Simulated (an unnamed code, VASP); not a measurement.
# GaAs in two plane-wave programs, part 2 of 2

Aim: how closely do two programs agree when they are given the same cell, functional and k mesh?

VASP 6.6.1 and the unnamed code.

So far. Step 2 (unnamed code: single point, r2SCAN): The run ends at a pressure of 0.49 GPa.

## (4) Differences

Known differences besides the potentials themselves: VASP keeps PBE cores, the unnamed code makes them for the functional; the data sets hold 112 valence electrons in the unnamed code (default PAW (the set named soft_2) files) and 72 in VASP; the cutoff is 500 eV in the unnamed code and 400 eV in VASP. Total energies have different zeros and are not compared.

Both answers:

```csv
quantity,unnamed code,VASP,difference
pressure (GPa),0.49,0.37,+0.12
gap on the k mesh (eV),1.016,0.996,+0.020
```

A gap on the mesh is an upper bound, since the band edges may lie between its points. The unnamed code's pressure holds a Pulay correction of 0.04 GPa; VASP's holds none.

## (5) VASP: relaxation of cell and atoms, r2SCAN

The relaxed volume is the usual yardstick between codes: its relative difference is about their pressure difference at one cell divided by the bulk modulus.

run.py

```python
import numpy as np
from ase.calculators.vasp import Vasp
from ase import Atoms

atoms = Atoms(['Ga', 'As'],
              cell=[[0.0, 2.82685, 2.82685], [2.82685, 0.0, 2.82685], [2.82685, 2.82685, 0.0]],
              scaled_positions=[[0.0, 0.0, 0.0], [0.25, 0.25, 0.25]],
              pbc=True)

calc = Vasp(
    xc='r2scan',
    pp='PBE',
    prec='Accurate',
    encut=400,
    ediff=1e-06,
    nelm=100,
    ismear=-1,
    sigma=0.05,
    lreal=False,
    algo='Normal',
    lasph=True,
    nbands=15,
    lorbit=11,
    lwave=False,
    lcharg=False,
    kpar=2,
    ibrion=2,
    nsw=60,
    isif=3,
    ediffg=-0.01,
    pp_version='64',
    setups={'Ga': '_d', 'As': ''},
    kpts=(7, 7, 7),
    gamma=True,
    txt='vasp.out',
)
atoms.calc = calc

print("energy (eV):", round(atoms.get_potential_energy(), 6))
print("Fermi level (eV):", round(calc.get_fermi_level(), 4))
print("forces (eV/A):")
print(np.round(atoms.get_forces(), 4))
print("stress (GPa, Voigt, tension positive):", np.round(atoms.get_stress() * 160.21766, 3))
print("cell (A, degrees):", np.round(atoms.cell.cellpar(), 4))
print("volume (A^3):", round(atoms.get_volume(), 4))
print("positions:")
print(np.round(atoms.get_scaled_positions(), 5))
```

The projector-augmented-wave data sets are Ga_d and As (PBE family, release 64).

The run is started by

```bash
export ASE_VASP_COMMAND="mpirun -np 2 vasp_std"
python run.py
```

Numbers of over 12 decimals in the logs are rounded to 6 here.

The log of the run:

```text
energy (eV): -27.045803
Fermi level (eV): 4.1445
forces (eV/A):
[[-0. -0. -0.]
 [ 0.  0.  0.]]
stress (GPa, Voigt, tension positive): [-0.042 -0.042 -0.042 -0.    -0.     0.   ]
cell (A, degrees): [ 4.0039  4.0039  4.0039 60.     60.     60.    ]
volume (A^3): 45.389
positions:
[[0.   0.   0.  ]
 [0.25 0.25 0.25]]
```

The INCAR that ASE wrote:

```
ENCUT = 400.000000
SIGMA = 0.050000
EDIFF = 1.00e-06
EDIFFG = -1.00e-02
ALGO = Normal
METAGGA = R2SCAN
PREC = Accurate
IBRION = 2
ISIF = 3
ISMEAR = -1
KPAR = 2
LORBIT = 11
NBANDS = 15
NELM = 100
NSW = 60
LASPH = .TRUE.
LCHARG = .FALSE.
LWAVE = .FALSE.
LREAL = .FALSE.
```

Parts of OUTCAR (step 5):

```text
  Total        0.0117778      0.0117778      0.0117778     -0.0000000      0.0000000      0.0000000
  in kB        0.4157429      0.4157429      0.4157429     -0.0000000      0.0000000      0.0000000
  external PRESSURE =       0.4157429 kB  Pullay stress =       0.0000000 kB

 POSITION                                       TOTAL-FORCE (eV/Angst)
 -----------------------------------------------------------------------------------
      0.00000      0.00000      0.00000        -0.000000     -0.000000     -0.000000
      1.41561      1.41561      1.41561         0.000000      0.000000      0.000000
 -----------------------------------------------------------------------------------
    total drift:                               -0.000013     -0.000013     -0.000013

  FREE ENERGIE OF THE ION-ELECTRON SYSTEM (eV)
  ---------------------------------------------------
  free  energy   TOTEN  =       -27.0458030162 eV

  energy  without entropy=      -27.0458022726  energy(sigma->0) =      -27.04580264

 reached required accuracy - stopping structural energy minimisation

[... 3 further parts left out ...]
[key lines of the parts left out:]
E-fermi :   4.1445
```

## (6) the unnamed code: relaxation of cell and atoms, r2SCAN

The same cell, functional, mesh and smearing now go to the unnamed code, which takes its cutoff from its data sets.

input.yaml

```yaml
crystal:
  lattice:
    - [0.0, 2.82685, 2.82685]
    - [2.82685, 0.0, 2.82685]
    - [2.82685, 2.82685, 0.0]
  atoms:
    - { symbol: Ga, position: [0.0, 0.0, 0.0] }
    - { symbol: As, position: [0.25, 0.25, 0.25] }
hamiltonian:
  xc: r2scan
  pseudopotentials: { kind: paw }
kpoints:
  mp_grid: { grid: [7, 7, 7] }
scf:
  occupations: { method: fermi_dirac, width: 0.05 }
relax:
  f_tol: 0.01
  max_steps: 60
  cell: { stress_tol: 0.05 }
output:
  forces: true
  stress: true
```

The run is started by

```bash
dft run input.yaml --threads 4 --pin off --max-ram 9216MiB --backend cpu --events-out ev --progress --plain --runs-dir out
```

The log of the run:

```text
[...]
Crystal: 2 atoms, lattice volume = 45.179 Å³
Basis set: ecut = 500 eV, 1139 PW (Γ), exchange–correlation on 120×120×120 points (64 copies of the dense FFT grid, shifted against one another)
Bands: 18, of which v1, the nominal top of the filled ones, is band 14 counted from 1 (13 counted from 0)
Symmetry: 24 space group operations
[...]
P = ⅓ Tr σ = 0.0023 GPa (0.023 kbar)
--- Relaxed structure (3 steps of the walk, 3 accepted, 1 SCFs on fresh bases) ---
  F+E_penalty+E_count = -8655.74966731 eV   max|allowed force component| = 3.527e-17 eV/Å   (the final SCF, on the basis selected at the relaxed cell)
  cell:  # Å, volume = 45.4804 Å³
    - [0, 2.833120, 2.833120]
    - [2.833120, 0, 2.833120]
    - [2.833120, 2.833120, 0]
  atoms:
    - { symbol: Ga, position: [0, 0, 0] }
    - { symbol: As, position: [0.25, 0.25, 0.25] }
[key lines of the parts left out:]
SCF converged after 5 iterations
Free energy (F): -8655.749667 eV
Fermi energy:    8.358178 eV
```

It took 6.4 s on 4 threads of Arm Neoverse N1, shared host; peak memory 0.46 GiB.

## (7) Comparison

What differs besides the data sets and the points named for the pairs above, as far as they apply: both relaxations stop at a tolerance, which leaves soft axes loose, and VASP keeps its plane-wave basis; the data sets hold 28 valence electrons in the unnamed code (default PAW (the set named soft_2) files) and 18 in VASP; the unnamed code adds a Pulay correction to the stress that steers its cell, VASP none. Total energies have different zeros and are not compared.

Compared:

| quantity | unnamed code | VASP | difference |
| --- | --- | --- | --- |
| volume (Å³) | 45.48 | 45.39 | +0.20 % |
| edge a after relaxation, in the typed setting (Å) | 4.007 | 4.004 | +0.07 % |

The walks stopped with 0.00 GPa left in the unnamed code and 0.04 GPa in VASP; each walk ends within a tolerance, so the volume difference is uncertain by about these residues over the bulk modulus, most in soft cells.

## (8) Results

```json
{
  "difference in gap on the k mesh (single point, r2SCAN)": "0.020 eV",
  "difference in volume (relaxation of cell and atoms, r2SCAN)": "0.20 %"
}
```

In words: The difference in gap on the k mesh is 0.020 eV (single point, r2SCAN), within the 0.08 eV picked in this series as the mark of a large difference. How closely two codes agree says nothing of how well the functional describes the real material.

[Lines on the potential files, build, host, timing and source positions are cut from VASP's logs without a mark.]

[Logs are printed without paths, hosts, clocks, repeated set-up lines and the standing remarks that a program may print on its own settings, such as how far it seeks lower states.]

[Hosts, paths, dates, database ids (printed as entryN), source tags and the programs' standing remarks are cut or masked in the printed files.]
